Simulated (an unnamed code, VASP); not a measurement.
# ZrSiS in two plane-wave programs

One calculation is typed for both programs; each brings its own data sets and cutoff. How far apart do they land? The cell is taken from a series of VASP runs on this material, whose earlier steps may have relaxed, scaled or displaced it; both programs get it as it stands.

Method: plane waves, with VASP 6.6.1 beside it; zone-centre phonons at PBEsol and zone-centre phonons at PBEsol with D3(BJ), in the unnamed code.

## (1) The starting structure

The structure is tetragonal, space group P4/nmm (No. 129). The conventional cell has a = 3.517 Å, b = 3.517 Å, c = 8.051 Å, α = 90.00°, β = 90.00°, γ = 90.00°. Zr has 5 S at 2.64 to 2.82 Å and 4 Si at 2.80 Å nearest. S has 5 Zr at 2.64 to 2.82 Å nearest. Nearest to Si lie 4 Si at 2.49 Å and 4 Zr at 2.80 Å. Farther neighbours and most contacts between anions are not listed.

Structure file:

```cif
data_structure
_symmetry_space_group_name_H-M 'P 1'
_symmetry_Int_Tables_number 1
_cell_length_a 3.5168
_cell_length_b 3.5168
_cell_length_c 8.0508
_cell_angle_alpha 90.000
_cell_angle_beta 90.000
_cell_angle_gamma 90.000
_cell_volume 99.57
loop_
_atom_site_label
_atom_site_type_symbol
_atom_site_fract_x
_atom_site_fract_y
_atom_site_fract_z
_atom_site_occupancy
Zr1 Zr 0.50000 0.00000 0.72965 1
Zr2 Zr 0.00000 0.50000 0.27035 1
S3 S 0.50000 0.00000 0.37949 1
S4 S 0.00000 0.50000 0.62051 1
Si5 Si 0.50000 0.50000 0.00000 1
Si6 Si 0.00000 0.00000 0.00000 1
```

## (2) VASP: zone-centre phonons, PBEsol

Second derivatives magnify differences that forces hide, and they need a tight electronic threshold.

Lines of VASP's logs that name or quote its potential files are left out.

INCAR reads:

```
SYSTEM = ZrSiS
PREC = Accurate
ENCUT = 450
EDIFF = 1E-08
NELM = 100
ISMEAR = 0
SIGMA = 0.05
LREAL = .FALSE.
ALGO = Normal
GGA = PS
NBANDS = 28
LASPH = .TRUE.
LORBIT = 11
LWAVE = .FALSE.
LCHARG = .FALSE.
KPAR = 8
IBRION = 6
NFREE = 2
POTIM = 0.015
NSW = 1
ISIF = 2
```

POSCAR reads:

```
ZrSiS
1.0
    3.5167581037      0.0000000000      0.0000000000
    0.0000000000      3.5167581037      0.0000000000
    0.0000000000      0.0000000000      8.0508408734
Zr S Si
2 2 2
Direct
    0.5000000000      0.0000000000      0.7296549075
    0.0000000000      0.5000000000      0.2703450925
    0.5000000000      0.0000000000      0.3794925939
    0.0000000000      0.5000000000      0.6205074061
    0.5000000000      0.5000000000      0.0000000000
    0.0000000000      0.0000000000      0.0000000000
```

KPOINTS reads:

```
Automatic mesh
0
Gamma
8 8 4
0 0 0
```

The projector-augmented-wave data sets are Zr_sv, S and Si (PBE family, release 64).

Run with:

```sh
$ mpirun -np 8 vasp_std
```

Numbers of over 12 decimals in the logs are rounded to 6 here.

Output:

```text
[banner, memory and clock lines left out]
running    8 mpi-ranks, on    1 nodes
 distrk:  each k-point on    1 cores,    8 groups
 distr:  one band on    1 cores,    1 groups

 POSCAR found type information on POSCAR ZrS Si
 POSCAR found :  3 types and       6 ions
|                                                                             |
|           W    W    AA    RRRRR   N    N  II  N    N   GGGG   !!!           |
|           W    W   A  A   R    R  NN   N  II  NN   N  G    G  !!!           |
|           W    W  A    A  R    R  N N  N  II  N N  N  G       !!!           |
|           W WW W  AAAAAA  RRRRR   N  N N  II  N  N N  G  GGG   !            |
|           WW  WW  A    A  R   R   N   NN  II  N   NN  G    G                |
|           W    W  A    A  R    R  N    N  II  N    N   GGGG   !!!           |
|                                                                             |
|     For optimal performance we recommend to set                             |
|       NCORE = 2 up to number-of-cores-per-socket                            |
|     NCORE specifies how many cores store one orbital (NPAR=cpu/NCORE).      |
|     This setting can greatly improve the performance of VASP for DFT.       |
|     The default, NCORE=1 might be grossly inefficient on modern             |
|     multi-core architectures or massively parallel machines. Do your        |
|     Unfortunately you need to use the default for GW and RPA                |
|     calculations (for HF NCORE is supported but not extensively tested      |
|     yet).                                                                   |
|                                                                             |

|                                                                             |
|               ----> ADVICE to this user running VASP <----                  |
|                                                                             |
|     You enforced a specific xc type in the INCAR file but a different       |
|     [... a line on the potential file left out ...]
|     I HOPE YOU KNOW WHAT YOU ARE DOING!                                     |
|                                                                             |

 LDA part: xc-table for (Slater+PW92), standard interpolation
 POSCAR, INCAR and KPOINTS ok, starting setup
 FFT: planning ... GRIDC
 FFT: planning ... GRID_SOFT
 FFT: planning ... GRID
 WAVECAR not read
 entering main loop
       N       E                     dE             d eps       ncg     rms          rms(c)
DAV:   1     0.302704183389E+03    0.30270E+03   -0.20546E+04  2520   0.132E+03
DAV:   2    -0.233838293503E+02   -0.32609E+03   -0.31951E+03  3068   0.352E+02
DAV:   3    -0.478294256829E+02   -0.24446E+02   -0.24069E+02  4180   0.772E+01
DAV:   4    -0.491999847388E+02   -0.13706E+01   -0.13679E+01  3608   0.171E+01
DAV:   5    -0.492563012002E+02   -0.56316E-01   -0.56305E-01  3752   0.284E+00    0.241E+01
DAV:   6    -0.464612924832E+02    0.27950E+01   -0.11992E+01  2980   0.157E+01    0.106E+01
DAV:   7    -0.464573803195E+02    0.39122E-02   -0.95653E-01  3916   0.434E+00    0.443E+00
DAV:   8    -0.464419307783E+02    0.15450E-01   -0.76756E-02  3156   0.149E+00    0.442E-01
DAV:   9    -0.464410587631E+02    0.87202E-03   -0.88021E-03  3744   0.446E-01    0.228E-01
DAV:  10    -0.464411208194E+02   -0.62056E-04   -0.10215E-03  3352   0.232E-01    0.526E-02
DAV:  11    -0.464411318869E+02   -0.11067E-04   -0.57191E-05  3740   0.530E-02    0.265E-02
DAV:  12    -0.464411298692E+02    0.20177E-05   -0.45254E-06  3380   0.139E-02    0.102E-02
DAV:  13    -0.464411287889E+02    0.10803E-05   -0.19867E-06  3792   0.873E-03    0.101E-03
DAV:  14    -0.464411288658E+02   -0.76967E-07   -0.12891E-07  3440   0.223E-03    0.520E-04
DAV:  15    -0.464411288552E+02    0.10662E-07   -0.84474E-09  2060   0.510E-04    0.204E-04
DAV:  16    -0.464411288273E+02    0.27899E-07   -0.29269E-09  1788   0.333E-04    0.162E-04
DAV:  17    -0.464411288276E+02   -0.33197E-09   -0.63038E-10  1752   0.169E-04
   1 F= -.46441129E+02 E0= -.46440672E+02  d E =-.913334E-03
[... from here on, the cycles between the ionic steps are left out ...]
   5 F= -.46439425E+02 E0= -.46438922E+02  d E =-.100643E-02
   6 F= -.46440143E+02 E0= -.46439688E+02  d E =-.911459E-03
   7 F= -.46440143E+02 E0= -.46439688E+02  d E =-.911443E-03
   8 F= -.46440203E+02 E0= -.46439745E+02  d E =-.917198E-03
   9 F= -.46440248E+02 E0= -.46439787E+02  d E =-.921961E-03
  10 F= -.46440199E+02 E0= -.46439740E+02  d E =-.918132E-03
  11 F= -.46440199E+02 E0= -.46439740E+02  d E =-.918133E-03
  12 F= -.46440044E+02 E0= -.46439586E+02  d E =-.915075E-03
 Finite differences progress:
  Degree of freedom:   6/  6
  Displacement:        1/  2
  Total:              11/ 12
 bond charge predicted
       N       E                     dE             d eps       ncg     rms          rms(c)
DAV:   1    -0.464403209074E+02   -0.27740E-03   -0.17695E-01  4556   0.134E+00    0.304E-01
DAV:   2    -0.464401258062E+02    0.19510E-03   -0.10234E-02  5532   0.488E-01    0.135E-01
DAV:   3    -0.464400612003E+02    0.64606E-04   -0.64812E-04  5468   0.147E-01    0.808E-02
DAV:   4    -0.464400445881E+02    0.16612E-04   -0.16652E-04  4848   0.578E-02    0.113E-02
DAV:   5    -0.464400436237E+02    0.96441E-06   -0.11576E-05  5160   0.183E-02    0.649E-03
DAV:   6    -0.464400435447E+02    0.79017E-07   -0.10543E-06  5884   0.517E-03    0.187E-03
DAV:   7    -0.464400435142E+02    0.30476E-07   -0.19668E-07  5512   0.225E-03    0.879E-04
DAV:   8    -0.464400435155E+02   -0.12901E-08   -0.14910E-08  3756   0.609E-04
  13 F= -.46440044E+02 E0= -.46439586E+02  d E =-.915084E-03
 Finite differences progress:
  Degree of freedom:   6/  6
  Displacement:        2/  2
  Total:              12/ 12
```

Parts of OUTCAR (step 2):

```text
ion  position               nearest neighbor table
   1  0.500  0.000  0.730-   4 2.64   4 2.64   4 2.64   4 2.64   5 2.80   6 2.80   6 2.80   5 2.80
                             3 2.82
   2  0.000  0.500  0.270-   3 2.64   3 2.64   3 2.64   3 2.64   6 2.80   6 2.80   5 2.80   5 2.80
                             4 2.82
   3  0.500  0.000  0.379-   2 2.64   2 2.64   2 2.64   2 2.64   1 2.82
   4  0.000  0.500  0.621-   1 2.64   1 2.64   1 2.64   1 2.64   2 2.82
   5  0.500  0.500  0.000-   6 2.49   6 2.49   6 2.49   6 2.49   2 2.80   2 2.80   1 2.80   1 2.80

  LATTYP: Found a simple tetragonal cell.
 ALAT       =     3.5167581037
 C/A-ratio  =     2.2892791133

 Subroutine GETGRP returns: Found 16 space group operations
 (whereof  8 operations were pure point group operations)

The static configuration has the point symmetry D_2d.
 The point group associated with its full space group is D_4h.

 Found     45 irreducible k-points:

   k-points           NKPTS =     45   k-points in BZ     NKDIM =     45   number of bands    NBANDS=     28

   dimension x,y,z NGX =    24 NGY =   24 NGZ =   56
   dimension x,y,z NGXF=    48 NGYF=   48 NGZF=  112

   ENCUT  =  450.0 eV  33.07 Ry    5.75 a.u.   6.08  6.08 13.93*2*pi/ulx,y,z

   NELECT =      44.0000    total number of electrons

 k-points in reciprocal lattice and weights: Automatic mesh
   0.00000000  0.00000000  0.00000000       0.004
   0.12500000  0.00000000  0.00000000       0.016
   0.25000000  0.00000000  0.00000000       0.016
   0.37500000  0.00000000  0.00000000       0.016
   0.50000000  0.00000000  0.00000000       0.008
   0.12500000  0.12500000  0.00000000       0.016
   0.25000000  0.12500000  0.00000000       0.031
   0.37500000  0.12500000  0.00000000       0.031
   0.50000000  0.12500000  0.00000000       0.016
[...]
0.50000000  0.37500000  0.50000000       0.016
   0.50000000  0.50000000  0.50000000       0.004

 average (electrostatic) potential at core
       1 -73.9808       2 -74.0029       3 -82.3697       4 -82.3678       5 -79.1013
       6 -79.1013

 E-fermi :  10.0845

 k-point     1 :       0.0000    0.0000    0.0000
  band No.  band energies     occupation
    ...
     18       7.4494      2.00000
     19       7.6651      2.00000
     20       7.8663      2.00000
     21       7.8671      2.00000
     22       8.7385      2.00000
     23      10.1459      0.08216
     24      10.8352      0.00000
     25      11.2783      0.00000
     26      11.2990      0.00000
     27      11.3069      0.00000
    ...

 k-point     2 :       0.1250    0.0000    0.0000
  band No.  band energies     occupation
    ...
     18       7.5077      2.00000
     19       7.5109      2.00000
     20       7.9570      2.00000
     21       8.3246      2.00000
     22       8.8424      2.00000
     23      10.4359      0.00000
     24      10.8066      0.00000
     25      10.9184      0.00000
     26      11.5902      0.00000
     27      11.7028      0.00000
    ...

 k-point     3 :       0.2500    0.0000    0.0000
  band No.  band energies     occupation
    ...
     18       6.8066      2.00000
     19       7.8080      2.00000
     20       8.5647      2.00000
     21       8.6033      2.00000
     22       9.0180      2.00000
     23      10.6423      0.00000
[...]
1.75838      0.00000      3.05523         0.000000      0.000000     -0.011772
      0.00000      1.75838      4.99561         0.000000      0.000000     -0.009557
      1.75838      1.75838     -0.01500         0.000000      0.000000      0.144694
      0.00000      0.00000      0.00000         0.000000      0.000000     -0.001980
 -----------------------------------------------------------------------------------
    total drift:                               -0.000000     -0.000000      0.000006

  FREE ENERGIE OF THE ION-ELECTRON SYSTEM (eV)
  ---------------------------------------------------
  free  energy   TOTEN  =       -46.4400435155 eV

  energy  without entropy=      -46.4391284319  energy(sigma->0) =      -46.43958597

 Eigenvectors and eigenvalues of the dynamical matrix
 ----------------------------------------------------

   1 f  =   10.821778 THz    67.995236 2PiTHz  360.975656 cm-1    44.755257 meV
             X         Y         Z           dx          dy          dz
      1.758379  0.000000  5.874336    -0.129234    0.004583   -0.000000
      0.000000  1.758379  2.176505     0.129234   -0.004583   -0.000000
      1.758379  0.000000  3.055234    -0.146093    0.005181    0.000000
      0.000000  1.758379  4.995606     0.146093   -0.005181    0.000000
      1.758379  1.758379  0.000000    -0.679211   -0.024089    0.000000
      0.000000  0.000000  0.000000     0.679211    0.024089    0.000000

   2 f  =   10.821778 THz    67.995236 2PiTHz  360.975656 cm-1    44.755257 meV
             X         Y         Z           dx          dy          dz
      1.758379  0.000000  5.874336     0.004583    0.129234    0.000000
      0.000000  1.758379  2.176505    -0.004583   -0.129234   -0.000000
      1.758379  0.000000  3.055234     0.005181    0.146093   -0.000000
      0.000000  1.758379  4.995606    -0.005181   -0.146093    0.000000
      1.758379  1.758379  0.000000     0.024089   -0.679211   -0.000000
      0.000000  0.000000  0.000000    -0.024089    0.679211   -0.000000

   3 f  =   10.255884 THz    64.439621 2PiTHz  342.099472 cm-1    42.414910 meV
             X         Y         Z           dx          dy          dz
      1.758379  0.000000  5.874336     0.000000    0.000000   -0.358847
      0.000000  1.758379  2.176505    -0.000000   -0.000000   -0.358847
      1.758379  0.000000  3.055234     0.000000    0.000000    0.035969
      0.000000  1.758379  4.995606    -0.000000   -0.000000    0.035969
      1.758379  1.758379  0.000000     0.000000   -0.000000    0.608223
      0.000000  0.000000  0.000000    -0.000000    0.000000    0.608223

   4 f  =    9.608390 THz    60.371292 2PiTHz  320.501379 cm-1    39.737089 meV
             X         Y         Z           dx          dy          dz
      1.758379  0.000000  5.874336     0.219822    0.141909    0.000000
      0.000000  1.758379  2.176505    -0.219822   -0.141909    0.000000
      1.758379  0.000000  3.055234     0.529482    0.341814    0.000000
      0.000000  1.758379  4.995606    -0.529482   -0.341814   -0.000000
      1.758379  1.758379  0.000000    -0.155714    0.100523    0.000000
      0.000000  0.000000  0.000000     0.155714   -0.100523   -0.000000

   5 f  =    9.608390 THz    60.371292 2PiTHz  320.501379 cm-1    39.737089 meV
             X         Y         Z           dx          dy          dz
      1.758379  0.000000  5.874336    -0.141909    0.219822   -0.000000
      0.000000  1.758379  2.176505     0.141909   -0.219822    0.000000
      1.758379  0.000000  3.055234    -0.341814    0.529482    0.000000
      0.000000  1.758379  4.995606     0.341814   -0.529482   -0.000000
      1.758379  1.758379  0.000000     0.100523    0.155714   -0.000000
      0.000000  0.000000  0.000000    -0.100523   -0.155714    0.000000

   6 f  =    9.224470 THz    57.959055 2PiTHz  307.695202 cm-1    38.149326 meV
             X         Y         Z           dx          dy          dz
      1.758379  0.000000  5.874336    -0.000000    0.000000    0.000000
      0.000000  1.758379  2.176505    -0.000000    0.000000    0.000000
      1.758379  0.000000  3.055234    -0.000000   -0.000000   -0.000000
      0.000000  1.758379  4.995606     0.000000    0.000000   -0.000000
      1.758379  1.758379  0.000000     0.000000   -0.000000    0.707107
      0.000000  0.000000  0.000000    -0.000000    0.000000   -0.707107

   7 f  =    8.742301 THz    54.929499 2PiTHz  291.611783 cm-1    36.155237 meV
             X         Y         Z           dx          dy          dz
      1.758379  0.000000  5.874336     0.000000    0.000000   -0.300382
      0.000000  1.758379  2.176505     0.000000    0.000000    0.300382
      1.758379  0.000000  3.055234    -0.000000   -0.000000   -0.640133
      0.000000  1.758379  4.995606    -0.000000   -0.000000    0.640133
      1.758379  1.758379  0.000000    -0.000000   -0.000000   -0.000000
      0.000000  0.000000  0.000000    -0.000000   -0.000000    0.000000

   8 f  =    8.625490 THz    54.195549 2PiTHz  287.715360 cm-1    35.672142 meV
             X         Y         Z           dx          dy          dz
      1.758379  0.000000  5.874336     0.153430   -0.375513   -0.000000
      0.000000  1.758379  2.176505     0.153430   -0.375513    0.000000
      1.758379  0.000000  3.055234    -0.213748    0.523138   -0.000000
      0.000000  1.758379  4.995606    -0.213748    0.523138    0.000000
      1.758379  1.758379  0.000000    -0.047975    0.117416    0.000000
      0.000000  0.000000  0.000000    -0.047975    0.117416   -0.000000

   9 f  =    8.625490 THz    54.195549 2PiTHz  287.715360 cm-1    35.672142 meV
             X         Y         Z           dx          dy          dz
      1.758379  0.000000  5.874336     0.375513    0.153430    0.000000
      0.000000  1.758379  2.176505     0.375513    0.153430   -0.000000
      1.758379  0.000000  3.055234    -0.523138   -0.213748    0.000000
      0.000000  1.758379  4.995606    -0.523138   -0.213748   -0.000000
      1.758379  1.758379  0.000000    -0.117416   -0.047975    0.000000
      0.000000  0.000000  0.000000    -0.117416   -0.047975   -0.000000

  10 f  =    8.176641 THz    51.375353 2PiTHz  272.743397 cm-1    33.815856 meV
             X         Y         Z           dx          dy          dz
      1.758379  0.000000  5.874336    -0.000000   -0.000000    0.264484
      0.000000  1.758379  2.176505    -0.000000   -0.000000    0.264484
      1.758379  0.000000  3.055234    -0.000000    0.000000   -0.626704
      0.000000  1.758379  4.995606     0.000000    0.000000   -0.626704
      1.758379  1.758379  0.000000     0.000000   -0.000000    0.193106
      0.000000  0.000000  0.000000    -0.000000    0.000000    0.193106

  11 f  =    6.146273 THz    38.618173 2PiTHz  205.017605 cm-1    25.418932 meV
             X         Y         Z           dx          dy          dz
      1.758379  0.000000  5.874336     0.000000    0.000000    0.640133
      0.000000  1.758379  2.176505     0.000000    0.000000   -0.640133
      1.758379  0.000000  3.055234    -0.000000    0.000000   -0.300382
      0.000000  1.758379  4.995606    -0.000000    0.000000    0.300382
      1.758379  1.758379  0.000000     0.000000   -0.000000   -0.000000
      0.000000  0.000000  0.000000     0.000000   -0.000000    0.000000

  12 f  =    5.860086 THz    36.820009 2PiTHz  195.471441 cm-1    24.235359 meV
             X         Y         Z           dx          dy          dz
      1.758379  0.000000  5.874336    -0.043392    0.179826   -0.000000
      0.000000  1.758379  2.176505    -0.043392    0.179826    0.000000
      1.758379  0.000000  3.055234    -0.064074    0.265539    0.000000
      0.000000  1.758379  4.995606    -0.064074    0.265539   -0.000000
      1.758379  1.758379  0.000000     0.146704   -0.607981   -0.000000
      0.000000  0.000000  0.000000     0.146704   -0.607981   -0.000000

  13 f  =    5.860086 THz    36.820009 2PiTHz  195.471441 cm-1    24.235359 meV
             X         Y         Z           dx          dy          dz
      1.758379  0.000000  5.874336     0.179826    0.043392   -0.000000
      0.000000  1.758379  2.176505     0.179826    0.043392   -0.000000
      1.758379  0.000000  3.055234     0.265539    0.064074    0.000000
      0.000000  1.758379  4.995606     0.265539    0.064074   -0.000000
      1.758379  1.758379  0.000000    -0.607981   -0.146704    0.000000
      0.000000  0.000000  0.000000    -0.607981   -0.146704   -0.000000
    [... 42 further lines ...]
      0.000000  1.758379  4.995606     0.325279   -0.014698   -0.000000
      1.758379  1.758379  0.000000     0.304236   -0.013747   -0.000000
      0.000000  0.000000  0.000000     0.304236   -0.013747   -0.000000

 ELASTIC MODULI CONTR FROM IONIC RELAXATION (kBar)
 Direction    XX          YY          ZZ          XY          YZ          ZX
 --------------------------------------------------------------------------------
 XX         -67.3873    -28.8074     83.8340      0.0000      0.0000     -0.0000
 YY         -28.8074    -67.3873     83.8340      0.0000      0.0000     -0.0000
 ZZ          83.8340     83.8340   -441.1793      0.0000      0.0000      0.0000
 XY           0.0000      0.0000      0.0000      0.0000      0.0000      0.0000
 YZ           0.0000      0.0000      0.0000      0.0000   -161.2355     -0.0000
 ZX          -0.0000     -0.0000      0.0000      0.0000     -0.0000   -161.2355
 --------------------------------------------------------------------------------

 total charge
# of ion       s       p       d       tot
------------------------------------------
    1        2.153   5.992   1.665   9.810
    2        2.153   5.992   1.665   9.810
    3        1.321   2.417   0.000   3.738
    4        1.321   2.417   0.000   3.738
    5        0.752   0.930   0.000   1.682
    6        0.752   0.930   0.000   1.682
--------------------------------------------------
tot          8.453  18.677   3.331  30.461
```

[end of part 1 of 2]

[Lines on the potential files, build, host, timing and source positions are cut from VASP's logs without a mark.]

[Logs are printed without paths, hosts, clocks, repeated set-up lines and the standing remarks that a program may print on its own settings, such as how far it seeks lower states.]

[Hosts, paths, dates, database ids (printed as entryN), source tags and the programs' standing remarks are cut or masked in the printed files.]
